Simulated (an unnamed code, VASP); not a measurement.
**Cross-check of LiO2 between VASP and the unnamed code**

One calculation is typed for both programs; each brings its own data sets. How far apart do they land? The cell is taken from a series of runs on this material, whose earlier steps may have relaxed, scaled, displaced or heated it; both programs get it as it stands.

Program: the unnamed code. Level of theory: plane waves, with VASP 6.6.1 beside it; PBE. Results are calculated unless marked as measured.

**1. The starting structure**

It takes space group Fm-3m (No. 225, cubic). Conventional cell: a = 4.689 Å, b = 4.689 Å, c = 4.689 Å, α = 90.00°, β = 90.00°, γ = 90.00°. Nearest to Li lie 8 O at 2.03 Å. Nearest to O lie 4 Li at 2.03 Å. Farther neighbours and most contacts between anions are not listed.

As a file:

```cif
data_structure
_symmetry_space_group_name_H-M 'P 1'
_symmetry_Int_Tables_number 1
_cell_length_a 3.3156
_cell_length_b 3.3156
_cell_length_c 3.3156
_cell_angle_alpha 60.000
_cell_angle_beta 60.000
_cell_angle_gamma 60.000
_cell_volume 25.77
loop_
_atom_site_label
_atom_site_type_symbol
_atom_site_fract_x
_atom_site_fract_y
_atom_site_fract_z
_atom_site_occupancy
Li1 Li 0.00000 0.00000 0.00000 1
O2 O 0.25000 0.25000 0.25000 1
O3 O 0.75000 0.75000 0.75000 1
```

**2. VASP: relaxation of cell and atoms, PBE**

The relaxed volume is the usual yardstick between codes: in a stiff, nearly cubic crystal its relative difference is about their pressure difference at one cell divided by the bulk modulus.

Lines of VASP's logs that name or quote its potential files are left out.

INCAR

```
SYSTEM = LiO2
ALGO = Fast ; EDIFF = 1E-6
EDIFFG = -0.005 ; ENCUT = 600
GGA = PE ; IBRION = 2
ISIF = 3 ; ISMEAR = 0
LASPH = .TRUE. ; LCHARG = .FALSE.
LREAL = .FALSE. ; LWAVE = .FALSE.
NELM = 80 ; NSW = 100
PREC = Accurate ; SIGMA = 0.1
```

POSCAR

```
LiO2
1.0
    0.0000000000      2.3445000000      2.3445000000
    2.3445000000      0.0000000000      2.3445000000
    2.3445000000      2.3445000000      0.0000000000
Li O
1 2
Direct
    0.0000000000      0.0000000000      0.0000000000
    0.2500000000      0.2500000000      0.2500000000
    0.7500000000      0.7500000000      0.7500000000
```

KPOINTS

```
k-points
0
G
  16 16 16
  0 0 0
```

Potentials, in the order of the species: Li_sv and O (PBE family, release 64).

Command:

```sh
> mpirun -np 1 vasp_std > vasp.out
```

Numbers of over 12 decimals in the logs are rounded to 6 here.

What it wrote:

```text
[banner, memory and clock lines left out]
POSCAR found type information on POSCAR LiO
 POSCAR found :  2 types and       3 ions
 LDA part: xc-table for (Slater+PW92), standard interpolation
 POSCAR, INCAR and KPOINTS ok, starting setup
 FFT: planning ... GRIDC
 FFT: planning ... GRID_SOFT
 FFT: planning ... GRID
 WAVECAR not read
 entering main loop
N       E                     dE             d eps       ncg     rms          rms(c)
DAV:   1     0.730020549072E+02    0.73002E+02   -0.82706E+03  3214   0.146E+03
DAV:   2    -0.828233143959E+01   -0.81284E+02   -0.77923E+02  4013   0.280E+02
DAV:   3    -0.116922411201E+02   -0.34099E+01   -0.33328E+01  4003   0.578E+01
DAV:   4    -0.118320376387E+02   -0.13980E+00   -0.13965E+00  4798   0.108E+01
DAV:   5    -0.118358660799E+02   -0.38284E-02   -0.38282E-02  4025   0.133E+00    0.149E+00
RMM:   6    -0.117940388138E+02    0.41827E-01   -0.11610E-01  3224   0.285E+00    0.725E-01
RMM:   7    -0.118020187631E+02   -0.79799E-02   -0.52191E-02  3482   0.192E+00    0.390E-01
RMM:   8    -0.118070516703E+02   -0.50329E-02   -0.80128E-03  3831   0.960E-01    0.124E-01
RMM:   9    -0.118071754876E+02   -0.12382E-03   -0.57911E-03  4073   0.583E-01    0.655E-02
RMM:  10    -0.118073902768E+02   -0.21479E-03   -0.23474E-03  4374   0.302E-01    0.523E-02
RMM:  11    -0.118074198489E+02   -0.29572E-04   -0.96190E-04  4247   0.227E-01    0.196E-02
RMM:  12    -0.118074657132E+02   -0.45864E-04   -0.44333E-04  4441   0.130E-01    0.208E-02
RMM:  13    -0.118074819901E+02   -0.16277E-04   -0.15305E-04  4323   0.966E-02    0.175E-02
RMM:  14    -0.118074843254E+02   -0.23353E-05   -0.10292E-04  4108   0.754E-02    0.124E-03
RMM:  15    -0.118074891338E+02   -0.48085E-05   -0.48642E-05  3880   0.470E-02    0.151E-03
RMM:  16    -0.118074911463E+02   -0.20125E-05   -0.21257E-05  3618   0.311E-02    0.251E-03
RMM:  17    -0.118074924504E+02   -0.13040E-05   -0.87160E-06  3397   0.225E-02    0.141E-03
RMM:  18    -0.118074926410E+02   -0.19060E-06   -0.23717E-06  2610   0.166E-02
   1 F= -.11807493E+02 E0= -.11801205E+02  d E =-.118075E+02
       N       E                     dE             d eps       ncg     rms          rms(c)
DAV:   1    -0.118712040094E+02   -0.63712E-01   -0.12403E+00  3772   0.123E+01    0.170E+00
RMM:   2    -0.118202606567E+02    0.50943E-01   -0.11881E-01  3237   0.336E+00    0.586E-01
RMM:   3    -0.118170138092E+02    0.32468E-02   -0.39463E-02  3448   0.191E+00    0.137E-01
RMM:   4    -0.118169437033E+02    0.70106E-04   -0.40943E-03  3662   0.759E-01    0.883E-02
RMM:   5    -0.118168880561E+02    0.55647E-04   -0.17482E-03  4134   0.356E-01    0.139E-02
RMM:   6    -0.118169828128E+02   -0.94757E-04   -0.84402E-04  4297   0.225E-01    0.279E-02
RMM:   7    -0.118169983305E+02   -0.15518E-04   -0.27019E-04  4141   0.143E-01    0.412E-03
RMM:   8    -0.118170161022E+02   -0.17772E-04   -0.17082E-04  4242   0.863E-02    0.524E-03
RMM:   9    -0.118170250852E+02   -0.89830E-05   -0.77406E-05  4023   0.575E-02    0.126E-02
RMM:  10    -0.118170284449E+02   -0.33597E-05   -0.29168E-05  3894   0.408E-02    0.545E-03
RMM:  11    -0.118170303408E+02   -0.18960E-05   -0.13064E-05  3451   0.263E-02    0.238E-03
RMM:  12    -0.118170309632E+02   -0.62237E-06   -0.46713E-06  2733   0.186E-02
   2 F= -.11817031E+02 E0= -.11810919E+02  d E =-.953832E-02
       N       E                     dE             d eps       ncg     rms          rms(c)
DAV:   1    -0.118305721887E+02   -0.13542E-01   -0.28482E-01  3649   0.588E+00    0.815E-01
RMM:   2    -0.118189492146E+02    0.11623E-01   -0.27361E-02  3236   0.162E+00    0.280E-01
RMM:   3    -0.118182066442E+02    0.74257E-03   -0.89119E-03  3467   0.908E-01    0.657E-02
RMM:   4    -0.118181934585E+02    0.13186E-04   -0.95312E-04  3647   0.365E-01    0.423E-02
RMM:   5    -0.118181827510E+02    0.10707E-04   -0.43108E-04  4116   0.174E-01    0.648E-03
RMM:   6    -0.118182064925E+02   -0.23741E-04   -0.20731E-04  4234   0.107E-01    0.129E-02
RMM:   7    -0.118182115906E+02   -0.50981E-05   -0.64955E-05  4036   0.667E-02    0.158E-03
RMM:   8    -0.118182155829E+02   -0.39922E-05   -0.38068E-05  3644   0.401E-02    0.269E-03
RMM:   9    -0.118182173400E+02   -0.17572E-05   -0.16710E-05  3399   0.277E-02    0.672E-03
RMM:  10    -0.118182183034E+02   -0.96337E-06   -0.64396E-06  3242   0.206E-02
   3 F= -.11818218E+02 E0= -.11812190E+02  d E =-.107257E-01
[... lines that VASP prints between these steps are left out, but for these:]
WARNING in EDDRMM: call to ZHEGV failed, returncode =   8  4      3
WARNING in EDDRMM: call to ZHEGV failed, returncode =   8  4      2
 reached required accuracy - stopping structural energy minimisation
```

Hardware: 1 MPI rank of an x86-64 processor (model not recorded), shared host.

OUTCAR, selected parts (step 2):

```text
 ion  position               nearest neighbor table
   1  0.000  0.000  0.000-   3 2.03   3 2.03   3 2.03   2 2.03   3 2.03   2 2.03   2 2.03   2 2.03

   2  0.250  0.250  0.250-   1 2.03   1 2.03   1 2.03   1 2.03
   3  0.750  0.750  0.750-   1 2.03   1 2.03   1 2.03   1 2.03

----------------------------------------------------------------------------------------

  volume of cell :      25.7739

  direct lattice vectors                    reciprocal lattice vectors
     0.000000000  2.344500000  2.344500000    -0.213265089  0.213265089  0.213265089
     2.344500000  0.000000000  2.344500000     0.213265089 -0.213265089  0.213265089
     2.344500000  2.344500000  0.000000000     0.213265089  0.213265089 -0.213265089

 Following reciprocal coordinates:
            Coordinates               Weight
  0.000000  0.000000  0.000000      1.000000
  0.062500  0.000000  0.000000      8.000000
  0.125000  0.000000  0.000000      8.000000
  0.187500  0.000000  0.000000      8.000000
  0.250000  0.000000  0.000000      8.000000
  0.312500  0.000000  0.000000      8.000000
  0.375000  0.000000  0.000000      8.000000
  0.437500  0.000000  0.000000      8.000000
  0.500000  0.000000  0.000000      4.000000
  0.062500  0.062500  0.000000      6.000000
  0.125000  0.062500  0.000000     24.000000
  0.187500  0.062500  0.000000     24.000000
  0.250000  0.062500  0.000000     24.000000
  0.312500  0.062500  0.000000     24.000000
  0.375000  0.062500  0.000000     24.000000
  0.437500  0.062500  0.000000     24.000000
  0.500000  0.062500  0.000000     24.000000
 -0.437500  0.062500  0.000000     24.000000
 -0.375000  0.062500  0.000000     24.000000
 -0.312500  0.062500  0.000000     24.000000
 -0.250000  0.062500  0.000000     24.000000
 -0.187500  0.062500  0.000000     24.000000
 -0.125000  0.062500  0.000000     24.000000
 -0.062500  0.062500  0.000000     12.000000
 [... further k-points ...]
[...]
2     -16.1638      2.00000
      3     -15.3353      2.00000
      4      -1.1887      2.00000
      5      -0.8366      2.00000
      6      -0.8366      2.00000
      7      -0.4818      2.00000
      8      -0.2670      2.00000
      9      -0.2670      2.00000
     10      14.5834      0.00000
     11      18.3040      0.00000

 k-point     9 :       0.5000    0.0000    0.0000
  band No.  band energies     occupation
      1     -41.1084      2.00000
      2     -15.8344      2.00000
      3     -15.6791      2.00000
      4      -1.0714      2.00000
      5      -0.6827      2.00000
      6      -0.6827      2.00000
      7      -0.6457      2.00000
      8      -0.4527      2.00000
      9      -0.4527      2.00000
     10      14.6973      0.00000
     11      18.5059      0.00000

 k-point    10 :       0.0625    0.0625    0.0000
  band No.  band energies     occupation
      1     -41.1279      2.00000
      2     -17.6006      2.00000
      3     -13.5847      2.00000
      4      -1.5865      2.00000
      5      -1.5865      2.00000
      6      -1.3781      2.00000
      7       1.0252      1.66697
      8       1.2905      0.00539
      9       1.2905      0.00539
     10      12.6672      0.00000
     11      15.2932      0.00000

 k-point    11 :       0.1250    0.0625    0.0000
  band No.  band energies     occupation
      1     -41.1262      2.00000
      2     -17.5261      2.00000
      3     -13.6827      2.00000
      4      -1.6512      2.00000
      5      -1.6358      2.00000
      6      -1.2328      2.00000
      7       0.7545      2.00000
      8       1.2633      0.01643
      9       1.2688      0.01328
     10      12.7214      0.00000
     11      15.4522      0.00000

 [... further k-points ...]

------------------------ aborting loop because EDIFF is reached ----------------------------------------

  FORCE on cell =-STRESS in cart. coord.  units (eV):
  Direction    XX          YY          ZZ          XY          YZ          ZX
  --------------------------------------------------------------------------------------
  augment    28.72140    28.72140    28.72140     0.00000     0.00000     0.00000
  -------------------------------------------------------------------------------------
  Total       -0.0041462     -0.0041462     -0.0041462     -0.0000000     -0.0000000      0.0000000
  in kB       -0.2679196     -0.2679196     -0.2679196     -0.0000000     -0.0000000      0.0000000
  external PRESSURE =      -0.2679196 kB  Pullay stress =       0.0000000 kB

 VOLUME and BASIS-vectors are now :
 -----------------------------------------------------------------------------
  energy-cutoff  :      600.00
  volume of cell :       24.79
      direct lattice vectors                 reciprocal lattice vectors
     0.000000000  2.314418850  2.314418850    -0.216036955  0.216036955  0.216036955
     2.314418850  0.000000000  2.314418850     0.216036955 -0.216036955  0.216036955
     2.314418850  2.314418850  0.000000000     0.216036955  0.216036955 -0.216036955

 POSITION                                       TOTAL-FORCE (eV/Angst)
 -----------------------------------------------------------------------------------
      0.00000      0.00000      0.00000         0.000000      0.000000     -0.000000
      1.15721      1.15721      1.15721        -0.000000     -0.000000     -0.000000
      3.47163      3.47163      3.47163         0.000000      0.000000      0.000000
 -----------------------------------------------------------------------------------
    total drift:                                0.000000      0.000000      0.000000

  FREE ENERGIE OF THE ION-ELECTRON SYSTEM (eV)
  ---------------------------------------------------
  free  energy   TOTEN  =       -11.8182183034 eV

  energy  without entropy=      -11.8061616343  energy(sigma->0) =      -11.81218997

 reached required accuracy - stopping structural energy minimisation

[... 13 further parts left out ...]
```

The run has no spin, yet a partly filled p shell of the light anion may carry a moment.

[end of part 1 of 2]

[Lines on the potential files, build, host, timing and source positions are cut from VASP's logs without a mark.]

[Logs are printed without paths, hosts, clocks, repeated set-up lines and the standing remarks that a program may print on its own settings, such as how far it seeks lower states.]

[Hosts, paths, dates, database ids (printed as entryN), source tags and the programs' standing remarks are cut or masked in the printed files.]

[VASP runs that did not converge can be left out without a line of their own.]
